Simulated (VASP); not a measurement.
MnZn3: single point with PBEsol

The system is MnZn3.

```
Mn Zn
1.0
     4.15806    0.00000    0.00000
     0.00000    4.15806    0.00000
     0.00000    0.00000    4.15806
Mn Zn
1 3
Direct
  0.00000 0.00000 0.00000
  0.00000 0.50000 0.50000
  0.50000 0.00000 0.50000
  0.50000 0.50000 0.00000
```

```yaml
Program: VASP 6.6.1
Task: single point
Functional: PBEsol
Potentials_or_basis: VASP PAW PBE potentials, release 64 (Mn_pv, Zn)
Cutoff: 520 eV
k_mesh: 7 × 7 × 7
Occupations: fermi-dirac, width 0.03 eV
Spin: no spin polarisation
Dipole_correction: no
Further_INCAR_settings: ALGO = Normal; EDIFF = 1e-06; NBANDS = 32
```

```
Pressure               : -22.1 GPa
Band gap on the k mesh : zero (an odd number of electrons rules out a gap without spin polarisation)
```

Levels at points of the mesh, in eV from the Fermi level:
```tsv
k point	band 21	band 22	band 23	band 24	band 25	band 26	band 27	band 28	band 29	band 30
(0.00, 0.00, 0.00)	-1.15	-0.08	-0.08	-0.08	0.14	0.14	0.14	2.81	2.81	3.71
```

Run time: 30 s on 1 thread of Intel(R) Xeon(R) Platinum 8259CL CPU @ 2.50GHz (Skylake/Cascade Lake), with other jobs on the host, peak memory 0.19 GiB.

Caveat: the cell stands under tension; the PAW data sets were made with another functional, which shifts forces and pressure a little; the run has no spin polarisation. Spin polarisation is off, so any magnetic state and its effect on volume and gap are missing.
